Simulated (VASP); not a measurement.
# Band-edge properties of K2Te, part 3 of 8

Wanted: where the band edges of K2Te lie, how heavy the carriers are and how strain moves the gap. The start is a cell from a database of measured crystal structures.

VASP 6.6.1, plane waves and PAW; the level of theory is named at each step.

Still holding for the runs below: LASPH is switched on together with spin-orbit coupling, so the change from the scalar run holds both.

So far, least gap on mesh and path (eV): step 3 (bands on a dense mesh, LDA) 1.97; step 5 (bands with spin-orbit coupling, LDA, spin-orbit coupling) 1.76.

The database entry behind the starting cell differs from later determinations by our own check (0.1 to 0.3 % short, probably kX units), so it need not match the best structure at ambient conditions.

## 6. Effective masses with spin-orbit coupling

Level of this step: LDA, spin-orbit coupling; plane waves and PAW (K_sv, Te) (VASP).

The masses are taken again with the coupling, at the edges of the step before.

File INCAR:

```
SYSTEM = K2Te
PREC = Accurate
ENCUT = 400
EDIFF = 1E-08
NELM = 100
ISMEAR = 0
SIGMA = 0.02
LREAL = .FALSE.
ALGO = Normal
GGA = CA
LNONCOLLINEAR = .TRUE.
MAGMOM = 0 0 0 0 0 0 0 0 0
NBANDS = 36
GGA_COMPAT = .FALSE.
LASPH = .TRUE.
LSORBIT = .TRUE.
LORBIT = 11
LWAVE = .FALSE.
LCHARG = .FALSE.
KPAR = 4
```

File POSCAR:

```
K2Te
1.0
    0.0000000000      4.0760000000      4.0760000000
    4.0760000000      0.0000000000      4.0760000000
    4.0760000000      4.0760000000      0.0000000000
K Te
2 1
Direct
    0.2500000000      0.2500000000      0.2500000000
    0.7500000000      0.7500000000      0.7500000000
    0.0000000000      0.0000000000      0.0000000000
```

File KPOINTS:

```
Automatic mesh
0
Gamma
6 6 6
0 0 0
```

File KPOINTS_OPT:

```
points round the band edges
26
Reciprocal
  0.5000000000   0.5000000000   0.5000000000 1
  0.0000000000   0.0000000000   0.0000000000 1
  0.5000000000   0.4948102756   0.4948102756 1
  0.5000000000   0.5051897244   0.5051897244 1
  0.4948102756   0.5000000000   0.4948102756 1
  0.5051897244   0.5000000000   0.5051897244 1
  0.4948102756   0.4948102756   0.5000000000 1
  0.5051897244   0.5051897244   0.5000000000 1
  0.5000000000   0.4805385336   0.4805385336 1
  0.5000000000   0.5194614664   0.5194614664 1
  0.4805385336   0.5000000000   0.4805385336 1
  0.5194614664   0.5000000000   0.5194614664 1
  0.4805385336   0.4805385336   0.5000000000 1
  0.5194614664   0.5194614664   0.5000000000 1
 -0.0000000000  -0.0051897244  -0.0051897244 1
  0.0000000000   0.0051897244   0.0051897244 1
 -0.0051897244   0.0000000000  -0.0051897244 1
  0.0051897244   0.0000000000   0.0051897244 1
 -0.0051897244  -0.0051897244   0.0000000000 1
  0.0051897244   0.0051897244   0.0000000000 1
 -0.0000000000  -0.0194614664  -0.0194614664 1
  0.0000000000   0.0194614664   0.0194614664 1
 -0.0194614664   0.0000000000  -0.0194614664 1
  0.0194614664   0.0000000000   0.0194614664 1
 -0.0194614664  -0.0194614664   0.0000000000 1
  0.0194614664   0.0194614664   0.0000000000 1
```

Potentials, in the order of the species: K_sv and Te (LDA family, release 64).

Run with:

```sh
mpirun -np 4 vasp_ncl
```

What it wrote:

```text
[... set-up lines as in an earlier step ...]
 entering main loop
       N       E                     dE             d eps       ncg     rms          rms(c)
[... 12 cycles as in an earlier step ...]
DAV:  13    -0.932393217703E+01   -0.11240E-04   -0.79783E-06  1584   0.139E-02    0.945E-03
DAV:  14    -0.932393629655E+01   -0.41195E-05   -0.33482E-06  1280   0.928E-03    0.448E-03
DAV:  15    -0.932393646560E+01   -0.16905E-06   -0.47138E-07  1544   0.352E-03    0.216E-03
DAV:  16    -0.932393651446E+01   -0.48864E-07   -0.10298E-07  1432   0.182E-03    0.576E-04
DAV:  17    -0.932393651832E+01   -0.38569E-08   -0.69726E-09  1260   0.516E-04
   1 F= -.93239365E+01 E0= -.93239365E+01  d E =-.250343E-18  mag=    -0.0000     0.0000     0.0000
 Start KPOINTS_OPT (optional k-point list driver)
k-point batch [1-16\26]
       N       E                     dE             ncg
DAV:   1    -0.232172832284E+04   -0.78519E+04     1168
DAV:   2    -0.457522026891E+04   -0.22535E+04     1328
DAV:   3    -0.477587938183E+04   -0.20066E+03     1792
DAV:   4    -0.478708503149E+04   -0.11206E+02     1784
DAV:   5    -0.478750704887E+04   -0.42202E+00     1696
DAV:   6    -0.478751325383E+04   -0.62050E-02     1744
DAV:   7    -0.478751352998E+04   -0.27615E-03     1712
DAV:   8    -0.478751353654E+04   -0.65570E-05     1820
DAV:   9    -0.478751353681E+04   -0.27281E-06     1680
DAV:  10    -0.478751353682E+04   -0.10027E-07     1168
DAV:  11    -0.478751353682E+04   -0.76489E-09      976
k-point batch [17-26\26]
       N       E                     dE             ncg
DAV:   1     0.244391145179E+03   -0.15478E+04      720
DAV:   2    -0.116373726015E+04   -0.14081E+04      808
DAV:   3    -0.128414185556E+04   -0.12040E+03     1108
DAV:   4    -0.128989815840E+04   -0.57563E+01     1104
DAV:   5    -0.129021608662E+04   -0.31793E+00     1192
DAV:   6    -0.129021801220E+04   -0.19256E-02     1180
DAV:   7    -0.129021806476E+04   -0.52559E-04     1144
DAV:   8    -0.129021806718E+04   -0.24227E-05     1100
DAV:   9    -0.129021806733E+04   -0.14372E-06     1088
DAV:  10    -0.129021806733E+04   -0.61625E-08      760
```

Elapsed: 41 s, on 4 MPI ranks of Intel Xeon 6975P-C (Granite Rapids), shared host; peak memory 1.8 GiB; 2.7 min of CPU time.

Parts of OUTCAR (step 6):

```text
   NELECT =      24.0000    total number of electrons

 E-fermi :  -0.0754

 k-point     1 :       0.0000    0.0000    0.0000
  band No.  band energies     occupation
    ...
     20      -0.9000      1.00000
     21      -0.2573      1.00000
     22      -0.2573      1.00000
     23      -0.2573      1.00000
     24      -0.2573      1.00000
     25       1.5722      0.00000
     26       1.5722      0.00000
     27       4.4388      0.00000
     28       4.4388      0.00000
     29       4.4388      0.00000
    ...

  Total       -0.9424654     -0.9424654     -0.9424654      0.0000000      0.0000000      0.0000000
  in kB      -11.1491946    -11.1491946    -11.1491946      0.0000000      0.0000000      0.0000000
  external PRESSURE =     -11.1491946 kB  Pullay stress =       0.0000000 kB

 POSITION                                       TOTAL-FORCE (eV/Angst)
 -----------------------------------------------------------------------------------
      2.03800      2.03800      2.03800         0.000000      0.000000      0.000000
      6.11400      6.11400      6.11400        -0.000000     -0.000000     -0.000000
      0.00000      0.00000      0.00000        -0.000000     -0.000000     -0.000000
 -----------------------------------------------------------------------------------
    total drift:                                0.000000      0.000000      0.000000

  FREE ENERGIE OF THE ION-ELECTRON SYSTEM (eV)
  ---------------------------------------------------
  free  energy   TOTEN  =        -9.3239365183 eV

  energy  without entropy=       -9.3239365183  energy(sigma->0) =       -9.32393652

 Spin-Orbit-Coupling matrix elements
 Ion:    1  E_soc:     -0.0090215
 Ion:    2  E_soc:     -0.0090215
 Ion:    3  E_soc:     -0.1978774

 magnetization (x)
# of ion       s       p       d       tot
------------------------------------------
    1        0.000  -0.000  -0.000   0.000
    2        0.000  -0.000  -0.000   0.000
    3       -0.000   0.000  -0.000  -0.000
--------------------------------------------------
tot          0.000  -0.000  -0.000   0.000

 magnetization (y)
# of ion       s       p       d       tot
------------------------------------------
    1        0.000   0.000   0.000   0.000
    2       -0.000   0.000   0.000  -0.000
    3       -0.000   0.000   0.000  -0.000
--------------------------------------------------
tot         -0.000   0.000   0.000  -0.000

 magnetization (z)
# of ion       s       p       d       tot
------------------------------------------
    1       -0.000   0.000  -0.000  -0.000
    2       -0.000   0.000  -0.000  -0.000
    3       -0.000   0.000   0.000  -0.000
--------------------------------------------------
tot         -0.000   0.000  -0.000  -0.000

[... 9 parts as in an earlier step ...]

[... 8 further parts left out ...]
```

Numbers from this step:

```yaml
scf_cycles: 17
fermi_energy: -0.0754 eV
pressure: -1.115 GPa
```

The spin moment in the PAW sphere vanishes on all atoms.

On-site spin-orbit energy by atom:

```
atom  on-site spin-orbit energy (eV)
  K1                          -0.009
  K2                          -0.009
 Te3                          -0.198
```

Central differences; holes have negative curvature. Effective masses along the Cartesian axes:

```
edge  band from the gap  direction  step (Å⁻¹)  mass (electron masses)
 VBM                 -1          x       0.008                      -2
 VBM                 -2          x       0.008                      -2
 VBM                 -1          y       0.008                      -2
 VBM                 -2          y       0.008                      -2
 VBM                 -1          z       0.008                      -2
 VBM                 -2          z       0.008                      -2
 VBM                 -1          x        0.03                  -2.075
 VBM                 -2          x        0.03                  -2.075
 VBM                 -1          y        0.03                  -2.075
 VBM                 -2          y        0.03                  -2.075
 VBM                 -1          z        0.03                  -2.075
 VBM                 -2          z        0.03                  -2.075
 CBM                  1          x       0.008                  0.2767
 CBM                  2          x       0.008                  0.2767
 CBM                  1          y       0.008                  0.2767
 CBM                  2          y       0.008                  0.2767
 CBM                  1          z       0.008                  0.2767
 CBM                  2          z       0.008                  0.2767
 CBM                  1          x        0.03                  0.2779
 CBM                  2          x        0.03                  0.2779
 CBM                  1          y        0.03                  0.2779
 CBM                  2          y        0.03                  0.2779
 CBM                  1          z        0.03                  0.2779
 CBM                  2          z        0.03                  0.2779
```

(Continued in part 4 of 8.)

[Lines on the potential files, build, host, timing and source positions are cut from VASP's logs without a mark.]

[Logs are printed without paths, hosts, clocks, repeated set-up lines and the standing remarks that a program may print on its own settings, such as how far it seeks lower states.]

[Hosts, paths, dates, database ids (printed as entryN), source tags and the programs' standing remarks are cut or masked in the printed files.]

[In band tables of VASP the shares of atoms and orbitals are scaled to a sum of 1 inside the atoms' spheres.]
